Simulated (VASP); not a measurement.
Level of theory: r2SCAN+rVV10, VASP's PBE PAW potentials (set 64) (plane waves; VASP). For the first row: Numerical set-up: 520 eV cut-off, 8×8×8 Γ-centred mesh, Gaussian smearing of 0.050 eV, potentials Mg Se.

```json
[
 {"system": "MgSe (rock salt)", "energy (eV/atom)": "-10.5666"},
 {"system": "Mg (hcp)", "energy (eV/atom)": "-4.0243"},
 {"system": "Se (trig)", "energy (eV/atom)": "-14.1602"}
]
```

The references are the elements' solids at the same level; no temperature or zero-point terms are added.

Task: What is the formation energy per atom of MgSe?

Result: The references average (1×(-4.0243) + 1×(-14.1602))/2 = -9.0922 eV, so the formation energy is -10.5666 − (-9.0922) = -1.474 eV/atom. Measured: -1.520 eV/atom at 298 K (as given by Yubo Zhang et al., npj Computational Materials (2018), doi:10.1038/s41524-018-0065-z).
